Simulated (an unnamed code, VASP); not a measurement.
**Cross-check of ZrN between VASP and the unnamed code**

One calculation is typed for both programs; each brings its own data sets. How far apart do they land? The cell is taken from a series of runs on this material, whose earlier steps may have relaxed, scaled, displaced or heated it; both programs get it as it stands.

Program: the unnamed code. Level of theory: plane waves, with VASP 6.6.1 beside it; PBEsol. Results are calculated unless marked as measured.

## 1. The starting structure

It takes space group Fm-3m (No. 225, cubic). Conventional cell: a = 4.552 Å, b = 4.552 Å, c = 4.552 Å, α = 90.00°, β = 90.00°, γ = 90.00°. Zr has 6 N at 2.28 Å nearest. Nearest to N lie 6 Zr at 2.28 Å. Farther neighbours and most contacts between anions are not listed.

Coordinates:

```cif
data_structure
_symmetry_space_group_name_H-M 'Fm-3m'
_symmetry_Int_Tables_number 225
_cell_length_a 4.5522
_cell_length_b 4.5522
_cell_length_c 4.5522
_cell_angle_alpha 90.000
_cell_angle_beta 90.000
_cell_angle_gamma 90.000
_cell_volume 94.33
loop_
_atom_site_label
_atom_site_type_symbol
_atom_site_symmetry_multiplicity
_atom_site_Wyckoff_symbol
_atom_site_fract_x
_atom_site_fract_y
_atom_site_fract_z
_atom_site_occupancy
Zr1 Zr 4 b 0.50000 0.00000 0.00000 1
N1 N 4 a 0.00000 0.00000 0.00000 1
```

## 2. The unnamed code: relaxation of cell and atoms, PBEsol

The unnamed code runs on its default PAW (the set named soft_2) files.

The relaxed volume is the usual yardstick between codes: in a stiff, nearly cubic crystal its relative difference is about their pressure difference at one cell divided by the bulk modulus.

input.yaml reads:

```yaml
crystal:
  lattice:
    - [0.0, 2.276086418, 2.276086418]
    - [2.276086418, 0.0, 2.276086418]
    - [2.276086418, 2.276086418, 0.0]
  atoms:
    - { symbol: Zr, position: [0.5, 0.5, 0.5] }
    - { symbol: "N", position: [0.0, 0.0, 0.0] }
kpoints:
  mp_grid: { grid: [20, 20, 20] }
hamiltonian:
  xc: pbesol
scf:
  occupations: { method: methfessel_paxton, width: 0.2 }
output:
  forces: true
  stress: true
  eigenvalues: true
relax:
  adjacent_minimum: "off"
  f_tol: 0.001
  max_steps: 60
  cell: { stress_tol: 0.01 }
```

Run with:

```console
dft run input.yaml --threads 4 --pin off --max-ram 7168MiB --backend cpu --events-out ev --progress --plain --runs-dir out
```

Numbers of over 12 decimals in the logs are rounded to 6 here.

Log:

```text
Engine: dft, x86_64-unknown-linux-gnu
Pseudopotentials: kind: paw
Pseudopotential: Zr, paw, valence charge 12, recommended cutoff 420 eV (normal), Zr.paw
Pseudopotential: N, paw, valence charge 5, recommended cutoff 420 eV (normal), N.paw
Functional definition: PBEsol
  exchange = pbesol_x
  correlation = pbesol_c
Crystal: 2 atoms, lattice volume = 23.583 Å³
Basis set: ecut = 420 eV, 459 PW (Γ), exchange–correlation on 48×48×48 points (8 copies of the dense FFT grid, shifted against one another)
Bands: 13, of which v1, the nominal top of the filled ones, is band 9 counted from 1 (8 counted from 0)
Symmetry: 48 space group operations
Space group: Fm-3m (ITA 225), of the structure as read, at distance tolerance 2.9e-5 Å
k-points: 256 of 8000
Non-local potential: Zr, projectors of the file, l = 0: 3, l = 1: 2, l = 2: 2, l = 3: 2
Non-local potential: N, projectors of the file, l = 0: 2, l = 1: 2, l = 2: 1
PAW form: soft (Blöchl's): semilocal exchange-correlation on the pseudo side does not see the compensation charge
PAW frozen core: Zr, regenerated for the run's functional, and the local potential with it (the file was generated under x = pbe(κ = 0.804, μ = 0.219515), c = pbe(β = 0.066725))
PAW frozen core: N, regenerated for the run's functional, and the local potential with it (the file was generated under x = pbe(κ = 0.804, μ = 0.219515), c = pbe(β = 0.066725))
PAW one-centre angular grid: Zr, 590 points (default); XC on 64 Gauss nodes
PAW one-centre angular grid: N, 110 points (default); XC on 64 Gauss nodes
Initial density: superposition of atomic densities (neutral atoms: chi_scale 0, normalization atom), corrected by the library's trained network
Initial wavefunctions: pseudopotential atomic-orbital guess
Functional: x = pbesol(κ = 0.804, μ = 0.123457), c = pbesol(β = 0.046)
SCF iter   1: F=—  HF=-4510.982665 eV  |F-HF|=—  |Δ(HF+E_count)|=         —  Δρ=1.17e-2  dr2=3.30e-2  ethr=1.77e-3  ⟨swp⟩=5.0  Hψ=16057  notcnv=0
preconditioner: auto → none  [metal: Δε(μ)=0.004 eV  Ē_g=18.941 eV  σ=0.200 eV  W_gap=0.02  n_scr=8 (ndim 8)  ℏωp=29.6 eV  f_vac=0.000  D(μ)=0.68/eV (n_scr^D=0)  sad-step TF]
SCF iter   2: F=—  HF=-4510.977194 eV  |F-HF|=—  |Δ(HF+E_count)|=   5.47e-3  S|Δr|=    0.00e0  Δρ=6.57e-3  dr2=1.15e-2  ethr=1.94e-4  ⟨swp⟩=1.0  Hψ=5376  notcnv=0
SCF iter   3: F=—  HF=-4510.974625 eV  |F-HF|=—  |Δ(HF+E_count)|=   2.57e-3  S|Δr|=    0.00e0  Δρ=6.40e-4  dr2=5.45e-5  ethr=6.78e-5  ⟨swp⟩=2.0  Hψ=4016  notcnv=0
SCF iter   4: F=—  HF=-4510.974605 eV  |F-HF|=—  |Δ(HF+E_count)|=   1.98e-5  S|Δr|=    0.00e0  Δρ=8.73e-5  dr2=1.80e-6  ethr=3.20e-7  ⟨swp⟩=2.1  Hψ=5226  notcnv=0
SCF iter   5: F=-4510.974605 eV  HF=-4510.974605 eV  |F-HF|=7.20e-9  |Δ(HF+E_count)|=   3.17e-7  S|Δr|=    0.00e0  Δρ=1.08e-5  dr2=1.53e-8  ethr=5.88e-10  ⟨swp⟩=6.5  Hψ=16012  notcnv=0
SCF 1 converged in 5 iterations: F = -4510.974605 eV  dr2 = 1.53e-8
  greatest PAW one-centre occupation: 0.996 electrons in one spin orbital (limit 2), on the Zr atom at site 0 (counted from 0), in its partial waves of l = 0
relax step   1: F+E_penalty+E_count = -4510.97460487 eV  Δ(F+E_penalty+E_count) = +0.000e0 eV  max|allowed force component| = 1.581e-29 eV/Å  Δτ_max = 0.0000 Å  P = -0.016 GPa  Ω = 23.583 Å³  (5 SCF iters, dr2 threshold 1.00e-7 eV, accepted)
[...]
relax step   2: F+E_penalty+E_count = -4510.97461033 eV  Δ(F+E_penalty+E_count) = -5.455e-6 eV  max|allowed force component| = 9.203e-30 eV/Å  Δτ_max = 0.0000 Å  P = +0.010 GPa  Ω = 23.581 Å³  energy of the carried Pulay correction = +5.410e-6 eV  (3 SCF iters, dr2 threshold 6.35e-10 eV, accepted)
[...]
relax step   3: F+E_penalty+E_count = -4510.97459306 eV  Δ(F+E_penalty+E_count) = +1.727e-5 eV  max|allowed force component| = 1.614e-29 eV/Å  Δτ_max = 0.0000 Å  P = +0.009 GPa  Ω = 23.581 Å³  stress off target by 9.32e-3 GPa  SCF on the basis re-selected at this cell (its energy is not comparable with the rows above)  (4 SCF iters)
basis re-selected at this cell: Δ(F+E_penalty+E_count) = +1.727e-5 eV, ΔP = -0.000 GPa vs the last step (what re-selecting the basis moved, of the pressure what is left beyond the Pulay correction that the steps carried, after the strain that the cell walked since its last selection, with what the two solves' SCF thresholds leave and, on support functions, any second-order correction that the steps lacked; it is no m [...]
SCF converged after 4 iterations
Stability not checked: this state was not tested for a lower state beside it, because cold or Methfessel-Paxton smearing, or corrected tetrahedra, fill the levels in a way that the test cannot read (fill_not_monotonic; see scf.lower_state_search)
Free energy (F): -4510.974593 eV
Harris-Foulkes:  -4510.974593 eV  (|F-HF|=9.09e-13)
Internal energy: -4510.974244 eV  (E = F + TS)
E sigma→0 (E₀):  -4510.974506 eV
Entropy (-TS):   -0.000349 eV (-0.175 meV/atom)
Fermi energy:    17.957834 eV
--- Per-component energies (eV) ---
  E_band       = -20.678712
  E_kinetic    = 468.200904
  E_local      = -610.585625  (includes V_loc(G=0)·N_el)
  E_nonlocal   = 124.923397
  E_hartree    = 183.308169
  E_xc         = -222.835980
  E_vxc        = -270.166713  (∫ρ·V_xc dr)
  E_paw        = -3021.800799  (= ΣΔE_a)
  E_vpaw       = -99.667126  (= ΣTr[D̂ρ^β])
  E_aug_tail   = 0.000115  (compensation charges beyond the density's cutoff)
  E_ewald      = -1432.378244
  E_core_change = 0.193819  (= ΣΔE_core)
  E_smearing   = -0.000349  (= −TS)
  E_closure    = 0.000000  (closes the sum)
  Σ components = -4510.974593   (vs F -4510.974593, Δ=0.00e0)
--- Forces (eV/Å), atoms counted from 1 ---
  atom   1  Zr     0.00000000    -0.00000000     0.00000000
  atom   2  N     -0.00000000    -0.00000000     0.00000000
  max |Σ_I F_I| component: 3.08e-29 eV/Å
--- Stress (GPa, compression-positive) ---
        0.009324      -0.000000      -0.000000
       -0.000000       0.009324      -0.000000
       -0.000000      -0.000000       0.009324
  P = ⅓ Tr σ = 0.0093 GPa (0.093 kbar)
--- Band table (eV; the first three rows and the last of 256) ---
  k-point 0: bands = [... 5 lower, 15.2704, 15.2704, 15.2704, 17.5066, 17.5066, 17.5066, 19.5555, 19.5555]
  k-point 1: bands = [... 5 lower, 15.0341, 15.1076, 15.1076, 17.5895, 17.5895, 17.5952, 19.7559, 19.7559]
  k-point 2: bands = [... 5 lower, 14.4589, 14.7090, 14.7090, 17.7800, 17.8086, 17.8086, 20.2918, 20.2918]
  k-point 255: bands = [... 5 lower, 12.4119, 13.1684, 13.1684, 18.9834, 18.9834, 22.6696, 22.7834, 24.0558]
--- Relaxed structure (2 steps of the walk, 2 accepted, 1 SCFs on fresh bases) ---
  F+E_penalty+E_count = -4510.97459306 eV   max|allowed force component| = 1.614e-29 eV/Å   (the final SCF, on the basis selected at the relaxed cell)
  cell:  # Å, volume = 23.5806 Å³
    - [0, 2.276015, 2.276015]
    - [2.276015, 0, 2.276015]
    - [2.276015, 2.276015, 0]
  atoms:
    - { symbol: Zr, position: [0.5, 0.5, 0.5] }
    - { symbol: N, position: [0, 0, 0] }
```

Run time: 5.3 s. Hardware: 4 threads of Intel Xeon at 2.70GHz, shared host; peak memory 0.44 GiB.

## 3. VASP: relaxation of cell and atoms, PBEsol

The same cell, functional, mesh and smearing now go to VASP, with its own data sets.

Lines of VASP's logs that name or quote its potential files are left out.

INCAR reads:

```
SYSTEM = ZrN
PREC = Accurate
ENCUT = 600
EDIFF = 1E-07
NELM = 120
ISMEAR = 1
SIGMA = 0.2
LREAL = .FALSE.
ALGO = Normal
GGA = PS
NBANDS = 14
LASPH = .TRUE.
LORBIT = 11
LWAVE = .FALSE.
LCHARG = .FALSE.
ISIF = 3
IBRION = 2
NSW = 80
EDIFFG = -0.005
GGA_COMPAT = .FALSE.
NELMIN = 4
KPAR = 2
```

POSCAR reads:

```
ZrN
1.0
    0.0000000000      2.2760860000      2.2760860000
    2.2760860000      0.0000000000      2.2760860000
    2.2760860000      2.2760860000      0.0000000000
Zr N
1 1
Direct
    0.5000000000      0.5000000000      0.5000000000
    0.0000000000      0.0000000000      0.0000000000
```

KPOINTS reads:

```
Automatic mesh
0
Gamma
20 20 20
0 0 0
```

The projector-augmented-wave data sets are Zr_sv and N (PBE family, release 64).

Run with:

```console
mpirun -np 2 vasp_std
```

Log:

```text
[banner, memory and clock lines left out]
running    2 mpi-ranks, on    1 nodes
 distrk:  each k-point on    1 cores,    2 groups
 distr:  one band on    1 cores,    1 groups

 POSCAR found type information on POSCAR ZrN
 POSCAR found :  2 types and       2 ions
|                                                                             |
|               ----> ADVICE to this user running VASP <----                  |
|                                                                             |
|     You enforced a specific xc type in the INCAR file but a different       |
|     [... a line on the potential file left out ...]
|     I HOPE YOU KNOW WHAT YOU ARE DOING!                                     |
|                                                                             |

 LDA part: xc-table for (Slater+PW92), standard interpolation
 POSCAR, INCAR and KPOINTS ok, starting setup
 FFT: planning ... GRIDC
 FFT: planning ... GRID_SOFT
 FFT: planning ... GRID
 WAVECAR not read
 entering main loop
       N       E                     dE             d eps       ncg     rms          rms(c)
DAV:   1     0.122557199979E+03    0.12256E+03   -0.97984E+03  7168   0.134E+03
DAV:   2    -0.174105416655E+02   -0.13997E+03   -0.13183E+03  9132   0.352E+02
DAV:   3    -0.246618357581E+02   -0.72513E+01   -0.72023E+01 11930   0.743E+01
DAV:   4    -0.247620717015E+02   -0.10024E+00   -0.10019E+00  8480   0.608E+00
DAV:   5    -0.247632179342E+02   -0.11462E-02   -0.11461E-02  9642   0.532E-01    0.233E+01
DAV:   6    -0.216892340535E+02    0.30740E+01   -0.81459E+00  8434   0.286E+01    0.901E+00
DAV:   7    -0.215872450322E+02    0.10199E+00   -0.66842E-01  8438   0.739E+00    0.734E+00
DAV:   8    -0.215695271579E+02    0.17718E-01   -0.28209E-01  8406   0.484E+00    0.369E+00
DAV:   9    -0.215542979159E+02    0.15229E-01   -0.71520E-02  8200   0.238E+00    0.119E+00
DAV:  10    -0.215536556943E+02    0.64222E-03   -0.21328E-03  8824   0.505E-01    0.384E-01
DAV:  11    -0.215535548264E+02    0.10087E-03   -0.54135E-04  8380   0.222E-01    0.625E-02
DAV:  12    -0.215535498010E+02    0.50254E-05   -0.11909E-05  8798   0.303E-02    0.603E-03
DAV:  13    -0.215535496509E+02    0.15007E-06   -0.33316E-07  8834   0.545E-03    0.151E-03
DAV:  14    -0.215535496418E+02    0.91504E-08   -0.12579E-08  4484   0.110E-03
   1 F= -.21553550E+02 E0= -.21553434E+02  d E =-.215535E+02
 curvature:   0.00 expect dE= 0.000E+00 dE for cont linesearch  0.000E+00
 trial: gam= 0.00000 g(F)=  0.495E-59 g(S)=  0.110E-03 ort = 0.000E+00 (trialstep = 0.100E+01)
 search vector abs. value=  0.110E-03
 bond charge predicted
       N       E                     dE             d eps       ncg     rms          rms(c)
DAV:   1    -0.215543202872E+02   -0.77064E-03   -0.27353E-02  7504   0.174E+00    0.387E-01
DAV:   2    -0.215536147619E+02    0.70553E-03   -0.16055E-03  8560   0.440E-01    0.115E-01
DAV:   3    -0.215534774309E+02    0.13733E-03   -0.86264E-04 10554   0.240E-01    0.513E-02
DAV:   4    -0.215534897803E+02   -0.12349E-04   -0.13305E-05  9022   0.394E-02    0.271E-02
DAV:   5    -0.215535004921E+02   -0.10712E-04   -0.15382E-05 11634   0.212E-02    0.866E-03
DAV:   6    -0.215535011500E+02   -0.65800E-06   -0.24797E-06 11738   0.101E-02    0.213E-03
DAV:   7    -0.215535010901E+02    0.59960E-07   -0.21251E-08  4364   0.178E-03
   2 F= -.21553501E+02 E0= -.21553386E+02  d E =0.485517E-04
 trial-energy change:    0.000049  1 .order    0.000047   -0.000110    0.000204
 step:   0.3437(harm=  0.3502)  dis= 0.00000  next Energy=   -21.553568 (dE=-0.188E-04)
 bond charge predicted
       N       E                     dE             d eps       ncg     rms          rms(c)
DAV:   1    -0.215539204152E+02   -0.41927E-03   -0.11785E-02  7534   0.114E+00    0.255E-01
DAV:   2    -0.215536111009E+02    0.30931E-03   -0.68522E-04  8494   0.288E-01    0.754E-02
DAV:   3    -0.215535513778E+02    0.59723E-04   -0.37148E-04 10500   0.157E-01    0.338E-02
DAV:   4    -0.215535588762E+02   -0.74984E-05   -0.57361E-06  9016   0.258E-02    0.179E-02
DAV:   5    -0.215535666287E+02   -0.77525E-05   -0.66532E-06 11640   0.139E-02    0.571E-03
DAV:   6    -0.215535683232E+02   -0.16945E-05   -0.10837E-06 11682   0.669E-03    0.139E-03
DAV:   7    -0.215535683599E+02   -0.36674E-07   -0.94352E-09  4148   0.118E-03
   3 F= -.21553568E+02 E0= -.21553453E+02  d E =-.187182E-04
 curvature:  -0.18 expect dE=-0.145E-08 dE for cont linesearch -0.145E-08
 trial: gam=-0.00860 g(F)=  0.119E-59 g(S)=  0.827E-08 ort = 0.954E-06 (trialstep = 0.869E+00)
 search vector abs. value=  0.101E-09
 reached required accuracy - stopping structural energy minimisation
```

Hardware: 2 MPI ranks of Intel Xeon Platinum 8488C (Sapphire Rapids), shared host.

From OUTCAR (step 3):

```text
ion  position               nearest neighbor table
   1  0.500  0.500  0.500-   2 2.28   2 2.28   2 2.28   2 2.28   2 2.28   2 2.28
   2  0.000  0.000  0.000-   1 2.28   1 2.28   1 2.28   1 2.28   1 2.28   1 2.28

  LATTYP: Found a face centered cubic cell.
 ALAT       =     4.5521720000

 Subroutine GETGRP returns: Found 48 space group operations
 (whereof 48 operations were pure point group operations)

The static configuration has the point symmetry O_h .

 Found    256 irreducible k-points:

   k-points           NKPTS =    256   k-points in BZ     NKDIM =    256   number of bands    NBANDS=     14

   dimension x,y,z NGX =    28 NGY =   28 NGZ =   28
   dimension x,y,z NGXF=    56 NGYF=   56 NGZF=   56

   ENCUT  =  600.0 eV  44.10 Ry    6.64 a.u.   6.43  6.43  6.43*2*pi/ulx,y,z

   NELECT =      17.0000    total number of electrons

 k-points in reciprocal lattice and weights: Automatic mesh
   0.00000000  0.00000000  0.00000000       0.000
   0.05000000  0.00000000  0.00000000       0.001
   0.10000000  0.00000000  0.00000000       0.001
   0.15000000  0.00000000  0.00000000       0.001
   0.20000000  0.00000000  0.00000000       0.001
   0.25000000  0.00000000  0.00000000       0.001
   0.30000000  0.00000000  0.00000000       0.001
   0.35000000  0.00000000  0.00000000       0.001
   0.40000000  0.00000000  0.00000000       0.001
[...]
-0.30000000  0.50000000  0.20000000       0.002
  -0.25000000  0.50000000  0.25000000       0.001

 average (electrostatic) potential at core
       1 -71.7840       2 -57.4004

 E-fermi :  12.1092

 k-point     1 :       0.0000    0.0000    0.0000
  band No.  band energies     occupation
    ...
      7       9.4230      2.00000
      8       9.4230      2.00000
      9      11.6576      2.00638
     10      11.6576      2.00638
     11      11.6576      2.00638
     12      13.7045     -0.00000
     13      13.7045     -0.00000
     14      15.1411     -0.00000

 k-point     2 :       0.0500    0.0000    0.0000
  band No.  band energies     occupation
    ...
      7       9.2603      2.00000
      8       9.2603      2.00000
      9      11.7404      2.02562
     10      11.7404      2.02562
     11      11.7461      2.02770
     12      13.9046     -0.00000
     13      13.9046     -0.00000
     14      15.2949     -0.00000

 k-point     3 :       0.1000    0.0000    0.0000
  band No.  band energies     occupation
    ...
      7       8.8626      2.00000
      8       8.8626      2.00000
      9      11.9309      2.01969
     10      11.9595      1.95124
     11      11.9595      1.95124
     12      14.4402     -0.00000
     13      14.4402     -0.00000
     14      15.7150     -0.00000

  Total        0.0003380      0.0003380      0.0003380      0.0000000      0.0000000     -0.0000000
  in kB        0.0229433      0.0229433      0.0229433      0.0000000      0.0000000     -0.0000000
  external PRESSURE =       0.0229433 kB  Pullay stress =       0.0000000 kB

  energy-cutoff  :      600.00
  volume of cell :       23.61
      direct lattice vectors                 reciprocal lattice vectors
     0.000000000  2.276821517  2.276821517    -0.219604390  0.219604390  0.219604390
     2.276821517  0.000000000  2.276821517     0.219604390 -0.219604390  0.219604390
     2.276821517  2.276821517  0.000000000     0.219604390  0.219604390 -0.219604390

 POSITION                                       TOTAL-FORCE (eV/Angst)
 -----------------------------------------------------------------------------------
      2.27682      2.27682      2.27682         0.000000      0.000000      0.000000
      0.00000      0.00000      0.00000        -0.000000      0.000000     -0.000000
 -----------------------------------------------------------------------------------
    total drift:                                0.000000      0.000000      0.000000

  FREE ENERGIE OF THE ION-ELECTRON SYSTEM (eV)
  ---------------------------------------------------
  free  energy   TOTEN  =       -21.5535683599 eV

  energy  without entropy=      -21.5532226126  energy(sigma->0) =      -21.55345311

 reached required accuracy - stopping structural energy minimisation

 total charge
# of ion       s       p       d       tot
------------------------------------------
    1        2.166   6.035   1.707   9.908
    2        1.234   2.465   0.000   3.699
--------------------------------------------------
tot          3.400   8.500   1.707  13.607

[... 3 further parts left out ...]
```

CONTCAR:

```
ZrN
   1.00000000000000
     0.0000000000000000    2.2768215170257213    2.2768215170257213
     2.2768215170257213    0.0000000000000000    2.2768215170257213
     2.2768215170257213    2.2768215170257213    0.0000000000000000
  Zr              N
     1     1
Direct
     0.5000000000000000    0.5000000000000000    0.5000000000000000
     0.0000000000000000    0.0000000000000000    0.0000000000000000
```

## 4. Comparison

Known differences besides the potentials themselves: the cutoff is 420 eV in the unnamed code and 600 eV in VASP; the unnamed code makes its cores anew for this functional, VASP keeps those of its PBE data sets; the unnamed code adds a Pulay correction to the stress that steers its cell, VASP none. Total energies have different zeros and are not compared.

Both answers:

```tsv
quantity	unnamed code	VASP	difference
volume (Å³)	23.58	23.61	-0.11 %
edge a after relaxation, in the typed setting (Å)	3.219	3.220	-0.03 %
```

(Continued in part 2 of 2.)

[Lines on the potential files, build, host, timing and source positions are cut from VASP's logs without a mark.]

[Logs are printed without paths, hosts, clocks, repeated set-up lines and the standing remarks that a program may print on its own settings, such as how far it seeks lower states.]

[Hosts, paths, dates, database ids (printed as entryN), source tags and the programs' standing remarks are cut or masked in the printed files.]

[VASP runs that did not converge can be left out without a line of their own.]
